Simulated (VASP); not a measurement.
# GaAg3 (Pm-3m) in VASP: a series of runs

The runs below take GaAg3 through single point, with PBEsol.

Program: VASP 6.6.1. These are calculated values, not measurements. Logs are shortened: lines on timing, memory, paths and dates and some standing lists are left out, and cuts for length are marked.

### Step 1. The crystal as given

Symmetry: Pm-3m, No. 221, cubic system. Conventional cell: a = 4.081 Å, b = 4.081 Å, c = 4.081 Å, α = 90.00°, β = 90.00°, γ = 90.00°. Ga (site symmetry m-3m) is surrounded by 12 Ag at 2.89 Å. Ag (site symmetry 4/mmm) is surrounded by 4 Ga at 2.89 Å and 8 Ag at 2.89 Å.

The cell comes from a database or a generator and needn't be the stable form of this composition.

### Step 2. Single point, PBEsol

The input, INCAR:

```
PREC     = Accurate       # precision mode
ENCUT    = 520            # plane-wave cutoff, eV
EDIFF    = 1E-6           # SCF threshold, eV
ISMEAR   = -1             # smearing method
SIGMA    = 0.15           # smearing width, eV
LREAL    = False          # projectors in reciprocal space
LASPH    = True           # aspherical terms in the spheres
NELM     = 100            # most SCF steps
ALGO     = Normal         # electronic algorithm
ISIF     = 2              # what is computed and relaxed
LWAVE    = False          # write WAVECAR
LCHARG   = False          # write CHGCAR
GGA      = PS             # functional
NBANDS   = 31             # bands
```

The input, KPOINTS:

```
regular mesh
0
Gamma
  6 6 6
```

The input, POSCAR:

```
GaAg3
1.0
    4.0812950000      0.0000000000      0.0000000000
    0.0000000000      4.0812950000      0.0000000000
    0.0000000000      0.0000000000      4.0812950000
Ga Ag
1 3
Direct
    0.0000000000      0.0000000000      0.0000000000
    0.5000000000      0.0000000000      0.5000000000
    0.0000000000      0.5000000000      0.5000000000
    0.5000000000      0.5000000000      0.0000000000
```

Potentials or basis: VASP PAW PBE potentials, release 64 (Ga_d, Ag).

On the command line:

```console
$ cat potpaw_PBE.64/Ga_d/POTCAR potpaw_PBE.64/Ag/POTCAR > POTCAR
$ mpirun -np 1 vasp_std > vasp.out
```

OUTCAR:

```text
PREC = Accurate
   ENCUT = 520
   EDIFF = 1E-6
   ISMEAR = -1
   LREAL = False
   LASPH = True
   NELM = 100
   ISIF = 2
   GGA = PS

 ion  position               nearest neighbor table
   1  0.000  0.000  0.000-   2 2.89   3 2.89   4 2.89   2 2.89   3 2.89   3 2.89   4 2.89   3 2.89
                             2 2.89   4 2.89   2 2.89   4 2.89
   2  0.500  0.000  0.500-   1 2.89   3 2.89   4 2.89   1 2.89   4 2.89   3 2.89   4 2.89   4 2.89
                             1 2.89   3 2.89   1 2.89   3 2.89
   3  0.000  0.500  0.500-   1 2.89   2 2.89   4 2.89   1 2.89   4 2.89   1 2.89   2 2.89   1 2.89
                             2 2.89   4 2.89   4 2.89   2 2.89
   4  0.500  0.500  0.000-   1 2.89   2 2.89   3 2.89   2 2.89   3 2.89   1 2.89   2 2.89   2 2.89
                             1 2.89   3 2.89   3 2.89   1 2.89

  LATTYP: Found a simple cubic cell.
 ALAT       =     4.0812950000

  Lattice vectors:

 A1 = (   4.0812950000,   0.0000000000,   0.0000000000)
 A2 = (   0.0000000000,   4.0812950000,   0.0000000000)
 A3 = (   0.0000000000,   0.0000000000,   4.0812950000)

Analysis of symmetry for initial positions (statically):
=====================================================================
 Subroutine PRICEL returns:
 Original cell was already a primitive cell.

 Routine SETGRP: Setting up the symmetry group for a
 simple cubic supercell.

 Subroutine GETGRP returns: Found 48 space group operations
 (whereof 48 operations were pure point group operations)
 out of a pool of 48 trial point group operations.

The static configuration has the point symmetry O_h .

Analysis of symmetry for dynamics (positions and initial velocities):
=====================================================================
 Subroutine PRICEL returns:
 Original cell was already a primitive cell.

 Routine SETGRP: Setting up the symmetry group for a
 simple cubic supercell.

 Subroutine GETGRP returns: Found 48 space group operations
 (whereof 48 operations were pure point group operations)
 out of a pool of 48 trial point group operations.

The dynamic configuration has the point symmetry O_h .

 Subroutine INISYM returns: Found 48 space group operations
 (whereof 48 operations are pure point group operations),
 and found     1 'primitive' translations

----------------------------------------------------------------------------------------

                                     Primitive cell

  volume of cell :      67.9820

  direct lattice vectors                    reciprocal lattice vectors
     4.081295000  0.000000000  0.000000000     0.245020269  0.000000000  0.000000000
     0.000000000  4.081295000  0.000000000     0.000000000  0.245020269  0.000000000
     0.000000000  0.000000000  4.081295000     0.000000000  0.000000000  0.245020269

  length of vectors
     4.081295000  4.081295000  4.081295000     0.245020269  0.245020269  0.245020269

  position of ions in fractional coordinates (direct lattice)
     0.000000000  0.000000000  0.000000000
     0.500000000  0.000000000  0.500000000
     0.000000000  0.500000000  0.500000000
     0.500000000  0.500000000  0.000000000

  ion indices of the primitive-cell ions
   primitive index   ion index
                 1           1
                 2           2
                 3           3
                 4           4

----------------------------------------------------------------------------------------

 KPOINTS: regular mesh

Automatic generation of k-mesh.
 Grid dimensions read from file:
 generate k-points for:    6    6    6

 Generating k-lattice:

  Cartesian coordinates                     Fractional coordinates (reciprocal lattice)
     0.040836712  0.000000000  0.000000000     0.166666667  0.000000000  0.000000000
     0.000000000  0.040836712  0.000000000     0.000000000  0.166666667  0.000000000
     0.000000000  0.000000000  0.040836712     0.000000000  0.000000000  0.166666667

  Length of vectors
     0.040836712  0.040836712  0.040836712

  Shift w.r.t. Gamma in fractional coordinates (k-lattice)
     0.000000000  0.000000000  0.000000000

 Subroutine IBZKPT returns following result:
 ===========================================

 Found     20 irreducible k-points:

 Following reciprocal coordinates:
            Coordinates               Weight
  0.000000  0.000000  0.000000      1.000000
  0.166667  0.000000  0.000000      6.000000
  0.333333  0.000000  0.000000      6.000000
  0.500000  0.000000  0.000000      3.000000
  0.166667  0.166667  0.000000     12.000000
  0.333333  0.166667  0.000000     24.000000
[... 12 lines left out ...]
  0.500000  0.500000  0.333333      6.000000
  0.500000  0.500000  0.500000      1.000000
   k-points           NKPTS =     20   k-points in BZ     NKDIM =     20   number of bands    NBANDS=     31
   number of dos      NEDOS =    301   number of ions     NIONS =      4
   total plane-waves  NPLWV =  27000
   dimension x,y,z NGX =    30 NGY =   30 NGZ =   30
   dimension x,y,z NGXF=    60 NGYF=   60 NGZF=   60
   ions per type =               1   3
   NGX,Y,Z   is equivalent  to a cutoff of  12.22, 12.22, 12.22 a.u.
   NGXF,Y,Z  is equivalent  to a cutoff of  24.44, 24.44, 24.44 a.u.
 SYSTEM =  unknown system
   PREC   = accura    normal or accurate (medium, high low for compatibility)
   ISTART =      0    job   : 0-new  1-cont  2-samecut
   ICHARG =      2    charge: 1-file 2-atom 10-const
   ISPIN  =      1    spin polarized calculation?
   LNONCOLLINEAR =      F non collinear calculations
   LSORBIT =      F    spin-orbit coupling
   LASPH  =      T    aspherical Exc in radial PAW
   ENCUT  =  520.0 eV  38.22 Ry    6.18 a.u.   7.59  7.59  7.59*2*pi/ulx,y,z
   NELM   =    100;   NELMIN=  2; NELMDL= -5     # of ELM steps
   EDIFF  = 0.1E-05   stopping-criterion for ELM
   LREAL  =      F    real-space projection
   EDIFFG = 0.1E-04   stopping-criterion for IOM
   NSW    =      0    number of steps for IOM
   IBRION =     -1    ionic relax: 0-MD 1-quasi-New 2-CG
   NFREE  =      0    steps in history (QN), initial steepest desc. (CG)
   ISIF   =      2    stress and relaxation
   ISYM   =      2    0-nonsym 1-usesym 2-fastsym
   POTIM  = 0.5000    time-step for ionic-motion
   TEBEG  =    0.0;   TEEND  =   0.0 temperature during run
   PSTRESS=    0.0 pullay stress
   NELECT =      46.0000    total number of electrons
   NUPDOWN=      -1.0000    fix difference up-down
   EMIN   =  10.00;   EMAX   =-10.00  energy-range for DOS
   EFERMI =   0.00;   METHOD = LEGACY
   ISMEAR =    -1;   SIGMA  =   0.15  broadening in eV -4-tet -1-fermi 0-gaus
   EFERMI_NEDOS =   21; number of points for ismear=-14 and -15
   IALGO  =     38    algorithm
   IMIX   =      4    mixing-type and parameters
     AMIX     =   0.40;   BMIX     =  1.00
     AMIX_MAG =   1.60;   BMIX_MAG =  1.00
  volume/ion in A,a.u.               =      17.00       114.69
  Fermi-wavevector in a.u.,A,eV,Ry     =   1.437241  2.715991 28.105015  2.065660
  Thomas-Fermi vector in A             =   2.556340
   LORBIT       =      0    0 simple, 1 ext, 2 COOP (PROOUT), +10 PAW based schemes
   GGA     = PS    functional components
   LHFCALC =     F    Hartree Fock is set to
   AEXX    =    0.0000 exact exchange contribution
   IVDW    =     0    specifies the selected vdW correction
   LEPSILON=     F    determine dielectric tensor
   LRPA    =     F    only Hartree local field effects (RPA)
 non-spin polarized calculation
  energy-cutoff  :      520.00
  volume of cell :       67.98
 maximum number of plane-waves:      1856
   NGX = 15   NGY = 15   NGZ = 15

 number of electron      46.0000025 magnetization

 Free energy of the ion-electron system (eV)
  ---------------------------------------------------
  ext. energy  EPLUGINS =         0.00000000
  ---------------------------------------------------
  free energy    TOTEN  =       -13.38760799 eV

  energy without entropy =      -13.27065484  energy(sigma->0) =      -13.32913141

 E-fermi :   8.0455     XC(G=0): -12.2578

 val. band max:        8.0315150809   @ k =   0.5000   0.3333   0.1667
 cond. band min:       8.0805915046   @ k =   0.3333   0.1667   0.0000
 fundamental gap:      0.0490764237
 Fermi energy:         8.0455361615

 k-point     1 :       0.0000    0.0000    0.0000
  band No.  band energies     occupation
      1      -6.9789      2.00000
      2      -6.9789      2.00000
      3      -6.9685      2.00000
      4      -6.9685      2.00000
      5      -6.9685      2.00000
      6      -1.5066      2.00000
[... 23 lines left out ...]
     30      15.8712      0.00000
     31      18.3634      0.00000

 k-point     2 :       0.1667    0.0000    0.0000
  band No.  band energies     occupation
      1      -6.9765      2.00000
      2      -6.9715      2.00000
      3      -6.9679      2.00000
      4      -6.9666      2.00000
      5      -6.9666      2.00000
      6      -1.2486      2.00000
[... 23 lines left out ...]
     30      15.6648      0.00000
     31      17.2151      0.00000

 k-point     3 :       0.3333    0.0000    0.0000
  band No.  band energies     occupation
      1      -6.9719      2.00000
      2      -6.9665      2.00000
      3      -6.9628      2.00000
      4      -6.9628      2.00000
      5      -6.9569      2.00000
      6      -0.5329      2.00000
[... 23 lines left out ...]
     30      15.5624      0.00000
     31      17.9133      0.00000

 k-point     4 :       0.5000    0.0000    0.0000
  band No.  band energies     occupation
      1      -6.9696      2.00000
      2      -6.9659      2.00000
      3      -6.9609      2.00000
      4      -6.9609      2.00000
      5      -6.9495      2.00000
      6       0.1410      2.00000
[... 499 lines left out ...]
     30      19.0100      0.00000
     31      20.1359      0.00000

 k-point    19 :       0.5000    0.5000    0.3333
  band No.  band energies     occupation
      1      -6.9795      2.00000
      2      -6.9752      2.00000
      3      -6.9752      2.00000
      4      -6.9430      2.00000
      5      -6.9367      2.00000
      6       0.1583      2.00000
[... 23 lines left out ...]
     30      20.7451      0.00000
     31      20.7451      0.00000

 k-point    20 :       0.5000    0.5000    0.5000
  band No.  band energies     occupation
      1      -6.9800      2.00000
      2      -6.9800      2.00000
      3      -6.9800      2.00000
      4      -6.9379      2.00000
      5      -6.9379      2.00000
      6       0.0297      2.00000
[... 23 lines left out ...]
     30      21.0430      0.00000
     31      21.0430      0.00000

------------------------ aborting loop because EDIFF is reached ----------------------------------------

  FORCE on cell =-STRESS in cart. coord.  units (eV):
  Direction    XX          YY          ZZ          XY          YZ          ZX
  --------------------------------------------------------------------------------------
  -------------------------------------------------------------------------------------
  Total       -1.5447107     -1.5447107     -1.5447107      0.0000000      0.0000000     -0.0000000
  in kB      -36.4052304    -36.4052304    -36.4052304      0.0000000      0.0000000     -0.0000000
  external PRESSURE =     -36.4052304 kB  Pullay stress =       0.0000000 kB

 VOLUME and BASIS-vectors are now :
 -----------------------------------------------------------------------------
  energy-cutoff  :      520.00
  volume of cell :       67.98
      direct lattice vectors                 reciprocal lattice vectors
     4.081295000  0.000000000  0.000000000     0.245020269  0.000000000  0.000000000
     0.000000000  4.081295000  0.000000000     0.000000000  0.245020269  0.000000000
     0.000000000  0.000000000  4.081295000     0.000000000  0.000000000  0.245020269

 POSITION                                       TOTAL-FORCE (eV/Angst)
 -----------------------------------------------------------------------------------
      0.00000      0.00000      0.00000         0.000000      0.000000      0.000000
      2.04065      0.00000      2.04065         0.000000      0.000000      0.000000
      0.00000      2.04065      2.04065         0.000000      0.000000      0.000000
      2.04065      2.04065      0.00000         0.000000      0.000000      0.000000
 -----------------------------------------------------------------------------------
    total drift:                                0.000000      0.000000     -0.000000

  FREE ENERGIE OF THE ION-ELECTRON SYSTEM (eV)
  ---------------------------------------------------
  free  energy   TOTEN  =       -13.3876079871 eV

  energy  without entropy=      -13.2706548364  energy(sigma->0) =      -13.32913141
```

It took 27 s on 1 thread of AMD EPYC 7R13 (Zen 3), shared host; peak memory 0.16 GiB.

Results:

| Quantity | Value |
| --- | --- |
| Free energy | -13.3876 eV |
| Pressure | -3.6 GPa |
| Band gap on the k mesh | none (metal or under the smearing width) |

Levels at points of the mesh, in eV from the Fermi level:
```csv
k point,band 20,band 21,band 22,band 23,band 24,band 25,band 26,band 27
"(0.00, 0.00, 0.00)",-3.08,-3.08,-0.27,-0.27,-0.27,2.00,5.09,5.09
"(0.50, 0.00, 0.00)",-4.12,-3.72,-3.08,2.57,3.06,3.06,4.47,4.47
"(0.50, 0.50, 0.00)",-4.09,-3.26,-2.58,-1.49,-1.49,4.87,4.99,7.10
"(0.50, 0.50, 0.50)",-3.31,-2.30,-2.30,-2.30,-1.13,-0.74,2.25,2.25
```

Caveat: the PAW data sets were made with another functional, which shifts forces and pressure a little.

(Continued in part 2 of 2.)
